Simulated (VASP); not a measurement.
# Gap, carriers and strain in GeI2, part 10 of 11

Aim: the gap of GeI2, the masses at its band edges and their response to strain. The start is a cell from a database of measured crystal structures.

VASP 6.6.1, plane waves and PAW; the level of theory is named at each step.

So far, least gap on mesh and path (eV): step 3 (bands on a dense mesh) 1.80; step 14 (k-mesh 8×8×4, points per path segment 16, strain along x -0.5 %) 1.79; step 18 (k-mesh 8×8×4, points per path segment 16, strain along y -0.5 %) 1.79; step 20 (k-mesh 8×8×4, points per path segment 16, strain along y 0.5 %) 1.80; step 22 (k-mesh 8×8×4, points per path segment 16, strain along z -0.5 %) 1.78.

The database entry behind the starting cell has ideal inner coordinates that were not refined, so it need not match the best structure at ambient conditions.

## 23. Strained cell, atoms relaxed

Level of this step: PBEsol; plane waves and PAW (Ge_d, I) (VASP).

Input file INCAR:

```
SYSTEM = GeI2
PREC = Accurate
ENCUT = 410
EDIFF = 1E-06
NELM = 100
ISMEAR = 0
SIGMA = 0.02
LREAL = .FALSE.
ALGO = Normal
GGA = PS
NBANDS = 20
LORBIT = 11
LWAVE = .FALSE.
LCHARG = .FALSE.
KPAR = 4
IBRION = 2
NSW = 30
ISIF = 2
EDIFFG = -0.003
```

Input file POSCAR:

```
GeI2
1.0
    4.1300000360      0.0000000000      0.0000000000
   -2.0650000180      3.5766849490      0.0000000000
    0.0000000000      0.0000000000      6.8239500000
Ge I
1 2
Direct
    0.0000000000      0.0000000000      0.0000000000
    0.3333333330      0.6666666670      0.2583347488
    0.6666666670      0.3333333330      0.7416652512
```

Input file KPOINTS:

```
Automatic mesh
0
Gamma
8 8 4
0 0 0
```

Potentials, in the order of the species: Ge_d and I (PBE family, release 64).

Started as:

```sh
$ mpirun -np 4 vasp_std
```

Output:

```text
[... set-up lines as in an earlier step ...]
 entering main loop
       N       E                     dE             d eps       ncg     rms          rms(c)
DAV:   1     0.195039700125E+03    0.19504E+03   -0.11338E+04  1608   0.178E+03
DAV:   2     0.163626091837E+02   -0.17868E+03   -0.17135E+03  1608   0.473E+02
DAV:   3    -0.841504391908E+01   -0.24778E+02   -0.24554E+02  1688   0.117E+02
DAV:   4    -0.942711779337E+01   -0.10121E+01   -0.10107E+01  1624   0.264E+01
[...]
DAV:  10    -0.942380928286E+01   -0.41582E-06   -0.35468E-05  1652   0.523E-02    0.143E-02
DAV:  11    -0.942381284696E+01   -0.35641E-05   -0.48414E-06  1596   0.140E-02    0.302E-03
DAV:  12    -0.942381300382E+01   -0.15686E-06   -0.22122E-07  1068   0.400E-03
   1 F= -.94238130E+01 E0= -.94238130E+01  d E =-.942381E+01
[...]
N       E                     dE             d eps       ncg     rms          rms(c)
DAV:   1    -0.942389885236E+01   -0.86005E-04   -0.37630E-03  1484   0.237E-01    0.221E-02
DAV:   2    -0.942391143082E+01   -0.12578E-04   -0.14405E-04  1616   0.639E-02    0.673E-03
DAV:   3    -0.942391146204E+01   -0.31217E-07   -0.26678E-06  1428   0.117E-02
   2 F= -.94239115E+01 E0= -.94239115E+01  d E =-.984582E-04
[...]
trial-energy change:   -0.000098  1 .order   -0.000096   -0.000110   -0.000083
 step:   4.0000(harm=  4.0770)  dis= 0.00651  next Energy=    -9.424037 (dE=-0.224E-03)
[...]
N       E                     dE             d eps       ncg     rms          rms(c)
DAV:   1    -0.942393722536E+01   -0.25795E-04   -0.33704E-02  1424   0.707E-01    0.647E-02
DAV:   2    -0.942404824505E+01   -0.11102E-03   -0.12766E-03  1628   0.191E-01    0.206E-02
DAV:   3    -0.942404810831E+01    0.13673E-06   -0.25319E-05  1768   0.354E-02    0.126E-02
DAV:   4    -0.942404802304E+01    0.85271E-07   -0.21221E-06  1360   0.854E-03
   3 F= -.94240480E+01 E0= -.94240480E+01  d E =-.235019E-03
[...]
reached required accuracy - stopping structural energy minimisation
```

Run time: 11 s. Hardware: 4 MPI ranks of Intel Xeon 6975P-C (Granite Rapids), shared host; peak memory 0.84 GiB.

OUTCAR, selected parts (step 23):

```text
  Total        0.5493964      0.5493964      0.1955828     -0.0000000      0.0000000      0.0000000
  in kB        8.7323231      8.7323231      3.1086702     -0.0000000      0.0000000      0.0000000
  external PRESSURE =       6.8577721 kB  Pullay stress =       0.0000000 kB

 POSITION                                       TOTAL-FORCE (eV/Angst)
 -----------------------------------------------------------------------------------
      0.00000      0.00000      0.00000         0.000000      0.000000      0.000000
     -0.00000      2.38446      1.75635         0.000000     -0.000000     -0.001116
      2.06500      1.19223      5.06760        -0.000000      0.000000      0.001116
 -----------------------------------------------------------------------------------
    total drift:                               -0.000000     -0.000000     -0.000000

  FREE ENERGIE OF THE ION-ELECTRON SYSTEM (eV)
  ---------------------------------------------------
  free  energy   TOTEN  =        -9.4240480230 eV

  energy  without entropy=       -9.4240480230  energy(sigma->0) =       -9.42404802

[... 2 parts as in an earlier step ...]

[... 2 further parts left out ...]
[key lines of the parts left out:]
E-fermi :   3.8352
```

## 24. Bands of the strained cell

Changes to INCAR since step 23:

```diff
@@ -10,3 +10,3 @@
 GGA = PS
-NBANDS = 20
+NBANDS = 27
 LORBIT = 11
@@ -15,5 +15,2 @@
 KPAR = 4
-IBRION = 2
-NSW = 30
 ISIF = 2
-EDIFFG = -0.003
```

Input file POSCAR:

```
GeI2
1.0
    4.1300000360      0.0000000000      0.0000000000
   -2.0650000180      3.5766849490      0.0000000000
    0.0000000000      0.0000000000      6.8239500000
Ge I
1 2
Direct
    0.0000000000      0.0000000000      0.0000000000
    0.3333333330      0.6666666670      0.2573805775
    0.6666666670      0.3333333330      0.7426194225
```

KPOINTS is that of step 23.

Input file KPOINTS_OPT:

```
Line mode
16
Line-mode
Reciprocal
  0.00000000   0.00000000   0.00000000 GAMMA
  0.50000000   0.00000000   0.00000000 M

  0.50000000   0.00000000   0.00000000 M
  0.33333333   0.33333333   0.00000000 K

  0.33333333   0.33333333   0.00000000 K
  0.00000000   0.00000000   0.00000000 GAMMA

  0.00000000   0.00000000   0.00000000 GAMMA
  0.00000000   0.00000000   0.50000000 A

  0.00000000   0.00000000   0.50000000 A
  0.50000000   0.00000000   0.50000000 L

  0.50000000   0.00000000   0.50000000 L
  0.33333333   0.33333333   0.50000000 H

  0.33333333   0.33333333   0.50000000 H
  0.00000000   0.00000000   0.50000000 A

  0.50000000   0.00000000   0.50000000 L
  0.50000000   0.00000000   0.00000000 M

  0.33333333   0.33333333   0.00000000 K
  0.33333333   0.33333333   0.50000000 H
```

Started as:

```sh
$ mpirun -np 4 vasp_std
```

Output:

```text
[... set-up lines as in an earlier step ...]
 entering main loop
       N       E                     dE             d eps       ncg     rms          rms(c)
DAV:   1     0.201020492422E+03    0.20102E+03   -0.10624E+04  2422   0.131E+03
DAV:   2     0.205017584821E+02   -0.18052E+03   -0.16829E+03  2096   0.462E+02
DAV:   3    -0.818383154027E+01   -0.28686E+02   -0.28414E+02  2282   0.965E+01
DAV:   4    -0.942324924819E+01   -0.12394E+01   -0.12385E+01  2310   0.228E+01
[...]
DAV:  10    -0.942404549555E+01   -0.26475E-05   -0.27792E-05  2338   0.275E-02    0.140E-02
DAV:  11    -0.942404809531E+01   -0.25998E-05   -0.30936E-06  2096   0.100E-02    0.371E-03
DAV:  12    -0.942404849495E+01   -0.39964E-06   -0.35115E-07  1635   0.344E-03
   1 F= -.94240485E+01 E0= -.94240485E+01  d E =-.264449E-23
 Start KPOINTS_OPT (optional k-point list driver)
k-point batch [1-35\144]
       N       E                     dE             ncg
DAV:   1    -0.784985359207E+03   -0.21164E+05     2384
DAV:   2    -0.705872802916E+04   -0.62737E+04     2131
DAV:   3    -0.801859660211E+04   -0.95987E+03     2289
DAV:   4    -0.805961375361E+04   -0.41017E+02     2262
[...]
DAV:   8    -0.806085645609E+04   -0.21798E-04     2103
DAV:   9    -0.806085645719E+04   -0.11012E-05     1526
DAV:  10    -0.806085645741E+04   -0.22125E-06     1349
[...]
k-point batch [141-144\144]
       N       E                     dE             ncg
DAV:   1     0.227549488117E+05   -0.34819E+04      277
DAV:   2     0.220403749510E+05   -0.71457E+03      248
DAV:   3     0.219227104423E+05   -0.11766E+03      266
DAV:   4     0.219174145437E+05   -0.52959E+01      256
DAV:   5     0.219172641501E+05   -0.15039E+00      293
DAV:   6     0.219172593641E+05   -0.47859E-02      280
DAV:   7     0.219172592877E+05   -0.76457E-04      301
DAV:   8     0.219172592851E+05   -0.26352E-05      256
DAV:   9     0.219172592849E+05   -0.12211E-06      221
```

Elapsed: 30 s, on 4 MPI ranks; peak memory 0.99 GiB; 1.9 min of CPU time.

OUTCAR, selected parts (step 24):

```text
  Total        0.5519087      0.5519087      0.1984052      0.0000000     -0.0000000      0.0000000
  in kB        8.7722554      8.7722554      3.1535307      0.0000000     -0.0000000      0.0000000
  external PRESSURE =       6.8993471 kB  Pullay stress =       0.0000000 kB

 POSITION                                       TOTAL-FORCE (eV/Angst)
 -----------------------------------------------------------------------------------
      0.00000      0.00000      0.00000         0.000000      0.000000      0.000000
     -0.00000      2.38446      1.75635         0.000000      0.000000     -0.001216
      2.06500      1.19223      5.06760        -0.000000     -0.000000      0.001216
 -----------------------------------------------------------------------------------
    total drift:                               -0.000000     -0.000000     -0.000000

  FREE ENERGIE OF THE ION-ELECTRON SYSTEM (eV)
  ---------------------------------------------------
  free  energy   TOTEN  =        -9.4240484949 eV

  energy  without entropy=       -9.4240484949  energy(sigma->0) =       -9.42404849

[... 2 parts as in an earlier step ...]

[... 1 further part left out ...]
[key lines of the parts left out:]
E-fermi :   3.8876
```

The electronic bands at the labelled points (eV, zero at the valence-band top; v1 is the highest filled band, c1 the lowest empty one):

| point | v4 | v3 | v2 | v1 | c1 | c2 | c3 | c4 |
| --- | --- | --- | --- | --- | --- | --- | --- | --- |
| Γ | -1.32 | -1.32 | -1.21 | -1.21 | 2.11 | 2.58 | 2.58 | 6.27 |
| 0.53 of the way | -2.35 | -1.39 | -1.07 | -0.45 | 2.35 | 2.97 | 3.41 | 5.09 |
| M | -2.80 | -2.42 | -1.24 | -0.79 | 2.28 | 3.04 | 4.26 | 4.26 |
| 0.47 of the way | -3.29 | -2.31 | -1.98 | -0.78 | 3.21 | 3.21 | 4.23 | 4.96 |
| K | -3.52 | -2.42 | -2.42 | -1.07 | 3.94 | 3.94 | 4.23 | 6.33 |
| 0.47 of the way | -2.15 | -2.06 | -1.30 | -0.43 | 2.94 | 3.11 | 3.38 | 5.78 |
| Γ | -1.32 | -1.32 | -1.21 | -1.21 | 2.11 | 2.58 | 2.58 | 6.27 |
| 0.47 of the way | -1.39 | -1.12 | -1.12 | -0.46 | 1.98 | 2.49 | 2.49 | 6.29 |
| A | -1.43 | -1.05 | -1.05 | -0.02 | 1.81 | 2.39 | 2.39 | 5.97 |
| 0.53 of the way | -2.19 | -2.19 | -1.35 | -0.70 | 2.88 | 3.22 | 3.56 | 5.26 |
| L | -2.61 | -1.94 | -1.61 | -1.38 | 2.63 | 3.01 | 3.57 | 4.74 |
| 0.53 of the way | -3.22 | -1.57 | -1.50 | -0.67 | 2.73 | 2.92 | 3.44 | 5.60 |
| H | -3.84 | -1.44 | -1.44 | -0.32 | 2.68 | 2.68 | 3.41 | 7.02 |
| 0.47 of the way | -2.66 | -1.79 | -1.76 | -0.24 | 2.59 | 3.52 | 3.61 | 5.55 |
| A | -1.43 | -1.05 | -1.05 | -0.02 | 1.81 | 2.39 | 2.39 | 5.97 |
| jump to L | -2.61 | -1.94 | -1.61 | -1.38 | 2.63 | 3.01 | 3.57 | 4.74 |
| 0.53 of the way | -2.72 | -2.00 | -1.40 | -1.19 | 2.60 | 3.27 | 3.46 | 4.55 |
| M | -2.80 | -2.42 | -1.24 | -0.79 | 2.28 | 3.04 | 4.26 | 4.26 |
| jump to K | -3.52 | -2.42 | -2.42 | -1.07 | 3.94 | 3.94 | 4.23 | 6.33 |
| 0.47 of the way | -3.68 | -1.96 | -1.96 | -0.74 | 3.35 | 3.35 | 3.87 | 6.56 |
| H | -3.84 | -1.44 | -1.44 | -0.32 | 2.68 | 2.68 | 3.41 | 7.02 |

Of the projections kept (Ge, I), the largest for each band there; the rest of the weight can lie on other orbitals:

| point | v4 | v3 | v2 | v1 | c1 | c2 | c3 | c4 |
| --- | --- | --- | --- | --- | --- | --- | --- | --- |
| Γ | I 0.83 | I 0.86 | I 0.97 | I 0.97 | Ge 0.55 | Ge 0.68 | Ge 0.68 | I 0.61 |
| M | I 0.78 | I 0.87 | I 0.97 | I 0.79 | Ge 0.62 | Ge 0.61 | I 0.77 | I 0.52 |
| K | I 0.74 | I 0.96 | I 0.96 | I 0.72 | Ge 0.50 | Ge 0.50 | Ge 0.55 | I 0.87 |
| Γ | I 0.83 | I 0.86 | I 0.97 | I 0.97 | Ge 0.55 | Ge 0.68 | Ge 0.68 | I 0.61 |
| A | I 0.85 | I 0.97 | I 0.97 | I 0.70 | Ge 0.67 | Ge 0.71 | Ge 0.71 | I 0.81 |
| L | I 0.76 | I 0.87 | I 0.98 | I 0.79 | Ge 0.60 | I 0.55 | Ge 0.56 | I 0.67 |

Between step 8 and this run (strain along z 0.5 %) the value for the least gap on mesh and path moves from 1.80 eV to 1.81 eV.

## 25. Deformation of the gap

This step: gap under strain, PBEsol; plane waves and PAW (VASP 6.6.1).

The slopes are differences of the gaps above.

This step runs nothing: it gathers the runs above.

Linear strain along the axis, or along all three; slopes differ where strain splits an edge or moves it to another point. Gap under strain:

| strain | gap at -0.5 % (eV) | gap unstrained (eV) | gap at +0.5 % (eV) | slope under compression (eV per unit strain) | slope under tension (eV per unit strain) |
| --- | --- | --- | --- | --- | --- |
| hydrostatic | 1.775 | 1.799 | 1.813 | 4.76 | 2.94 |
| along x | 1.794 | 1.799 | 1.797 | 0.96 | -0.44 |
| along y | 1.794 | 1.799 | 1.798 | 0.92 | -0.18 |
| along z | 1.783 | 1.799 | 1.811 | 3.22 | 2.5 |

## 26. Orbitals for bands with HSE06

This step: PBE; plane waves and PAW (Ge_d, I) (VASP 6.6.1).

The hybrid starts from PBE orbitals, which saves many expensive cycles.

Input file INCAR:

```
SYSTEM = GeI2
PREC = Accurate
ENCUT = 410
EDIFF = 1E-05
NELM = 100
ISMEAR = 0
SIGMA = 0.02
LREAL = .FALSE.
ALGO = Normal
GGA = PE
NBANDS = 20
LORBIT = 11
LWAVE = .TRUE.
LCHARG = .FALSE.
KPAR = 4
```

Input file POSCAR:

```
GeI2
1.0
    4.1300000360      0.0000000000      0.0000000000
   -2.0650000180      3.5766849490      0.0000000000
    0.0000000000      0.0000000000      6.7900000000
Ge I
1 2
Direct
    0.0000000000      0.0000000000      0.0000000000
    0.3333333330      0.6666666670      0.2583347488
    0.6666666670      0.3333333330      0.7416652512
```

Input file KPOINTS:

```
Automatic mesh
0
Gamma
4 4 2
0 0 0
```

Started as:

```sh
$ mpirun -np 4 vasp_std
```

Output:

```text
[banner, memory and clock lines left out]
running    4 mpi-ranks, on    1 nodes
 distrk:  each k-point on    1 cores,    4 groups
 distr:  one band on    1 cores,    1 groups

 POSCAR found type information on POSCAR GeI
 POSCAR found :  2 types and       3 ions
 LDA part: xc-table for (Slater+PW92), standard interpolation
 POSCAR, INCAR and KPOINTS ok, starting setup
 FFT: planning ... GRIDC
 FFT: planning ... GRID_SOFT
 FFT: planning ... GRID
 WAVECAR not read
 entering main loop
       N       E                     dE             d eps       ncg     rms          rms(c)
DAV:   1     0.196656695870E+03    0.19666E+03   -0.11251E+04   368   0.182E+03
DAV:   2     0.174653335771E+02   -0.17919E+03   -0.17160E+03   360   0.457E+02
DAV:   3    -0.750316558489E+01   -0.24968E+02   -0.24775E+02   388   0.118E+02
DAV:   4    -0.845757840066E+01   -0.95441E+00   -0.95350E+00   372   0.256E+01
DAV:   5    -0.849122634000E+01   -0.33648E-01   -0.33647E-01   464   0.510E+00    0.510E+00
DAV:   6    -0.845505573608E+01    0.36171E-01   -0.11847E-01   392   0.219E+00    0.331E+00
DAV:   7    -0.845958351137E+01   -0.45278E-02   -0.61089E-02   376   0.122E+00    0.414E-01
DAV:   8    -0.845899009158E+01    0.59342E-03   -0.65834E-03   380   0.593E-01    0.260E-01
DAV:   9    -0.845925245097E+01   -0.26236E-03   -0.83485E-04   364   0.146E-01    0.300E-02
DAV:  10    -0.845925403979E+01   -0.15888E-05   -0.34346E-05   376   0.401E-02
   1 F= -.84592540E+01 E0= -.84592540E+01  d E =-.100841E-22
 writing wavefunctions
```

The job ended after 2.8 s (4 MPI ranks; peak memory 0.7 GiB; 8.7 s of CPU time).

OUTCAR, selected parts (step 26):

```text
   k-points           NKPTS =      8   k-points in BZ     NKDIM =      8   number of bands    NBANDS=     20

   NELECT =      28.0000    total number of electrons

 E-fermi :   4.0782

 k-point     1 :       0.0000    0.0000    0.0000
  band No.  band energies     occupation
    ...
     10       2.6135      2.00000
     11       2.6249      2.00000
     12       2.6427      2.00000
     13       2.7191      2.00000
     14       2.7191      2.00000
     15       6.1159      0.00000
     16       6.5456      0.00000
     17       6.5456      0.00000
     18      10.3661      0.00000
     19      10.9755      0.00000
    ...

  Total        1.9469051      1.9469051      1.6073602     -0.0000000      0.0000000     -0.0000000
  in kB       31.0996028     31.0996028     25.6757577     -0.0000000      0.0000000     -0.0000000
  external PRESSURE =      29.2916545 kB  Pullay stress =       0.0000000 kB

 POSITION                                       TOTAL-FORCE (eV/Angst)
 -----------------------------------------------------------------------------------
      0.00000      0.00000      0.00000        -0.000000      0.000000     -0.000000
     -0.00000      2.38446      1.75409        -0.000000      0.000000      0.130878
      2.06500      1.19223      5.03591         0.000000     -0.000000     -0.130878
 -----------------------------------------------------------------------------------
    total drift:                                0.000000     -0.000000     -0.000000

  FREE ENERGIE OF THE ION-ELECTRON SYSTEM (eV)
  ---------------------------------------------------
  free  energy   TOTEN  =        -8.4592540398 eV

  energy  without entropy=       -8.4592540398  energy(sigma->0) =       -8.45925404

[... 6 parts as in an earlier step ...]

[... 10 further parts left out ...]
```

A gap read on the k-mesh alone can miss the band edges.

Numbers from this step:

```
SCF cycles                     : 10
bands                          : 20
irreducible k-points           : 8
free energy (TOTEN)            : -8.459 eV
Fermi energy                   : 4.078 eV
pressure                       : 2.929 GPa
valence top at k               : 0, 0, 0.5
gap on the k-mesh              : 1.886 eV
least direct gap on the k-mesh : 1.886 eV
```

Force by atom:

| atom | x (eV/Å) | y (eV/Å) | z (eV/Å) | size |
| --- | --- | --- | --- | --- |
| Ge1 | 0.000 | 0.000 | 0.000 | 0.000 |
| I2 | 0.000 | 0.000 | 0.131 | 0.131 |
| I3 | 0.000 | 0.000 | -0.131 | 0.131 |

At this level the gap is 1.89 eV on the k-mesh of the self-consistent run, which can miss the band edges.

(Continued in part 11 of 11.)

[Lines on the potential files, build, host, timing and source positions are cut from VASP's logs without a mark.]

[Logs are printed without paths, hosts, clocks, repeated set-up lines and the standing remarks that a program may print on its own settings, such as how far it seeks lower states.]

[Hosts, paths, dates, database ids (printed as entryN), source tags and the programs' standing remarks are cut or masked in the printed files.]

[In band tables of VASP the shares of atoms and orbitals are scaled to a sum of 1 inside the atoms' spheres.]
